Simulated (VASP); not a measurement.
Here is a VASP 6.6.1 calculation.

File INCAR:

```
SYSTEM = PIr2
PREC     = Accurate       ! precision mode
ENCUT    = 600            ! plane-wave cutoff, eV
EDIFF    = 1E-7           ! SCF threshold, eV
ISMEAR   = 0              ! smearing method
SIGMA    = 0.1            ! smearing width, eV
LREAL    = .False.        ! projectors in reciprocal space
LASPH    = .True.         ! aspherical terms in the spheres
NELM     = 80             ! most SCF steps
ALGO     = Normal         ! electronic algorithm
ISIF     = 3              ! what is computed and relaxed
LWAVE    = .False.        ! write WAVECAR
LCHARG   = .False.        ! write CHGCAR
GGA      = PS             ! functional
IBRION   = 2              ! ionic algorithm
NSW      = 100            ! ionic steps
EDIFFG   = -0.005         ! ionic threshold
```

KPOINTS

```
Automatic mesh
0
Gamma
  14 14 14
  0 0 0
```

Contents of POSCAR:

```
PIr2
1.0
    0.0000000000      2.7675005148      2.7675005148
    2.7675005148      0.0000000000      2.7675005148
    2.7675005148      2.7675005148      0.0000000000
P Ir
1 2
Direct
    0.0000000000      0.0000000000      0.0000000000
    0.2500000000      0.2500000000      0.2500000000
    0.7500000000      0.7500000000      0.7500000000
```

Potentials or basis: VASP PAW PBE potentials, release 64 (P, Ir).

Run with:

```bash
$ cat potpaw_PBE.64/P/POTCAR potpaw_PBE.64/Ir/POTCAR > POTCAR
$ mpirun -np 1 vasp_std > vasp.out
```

(1) What does it give for the relaxed cell?

(2) What does it give for the relaxed volume?

(3) What does it give for the space group after relaxing (to 0.1 Å)?

(4) Predict the band gap on the k mesh.

## Answers

(1) a = 3.918 Å, b = 3.918 Å, c = 3.918 Å, α = 60.00°, β = 60.00°, γ = 60.00°.

(2) 14.17 Å³/atom.

(3) Fm-3m (No. 225).

(4) zero (an odd number of electrons rules out a gap without spin polarisation).

Caveat: the PAW data sets were made with another functional, which shifts forces and pressure a little; spin-orbit coupling is left out, which moves the levels of the heavy elements.

The PBEsol cell relaxation behind this (3 atoms in its input) took 2.9 min of wall time on one MPI rank of virtual AMD Turin. The host was shared with other jobs, which can slow a run.
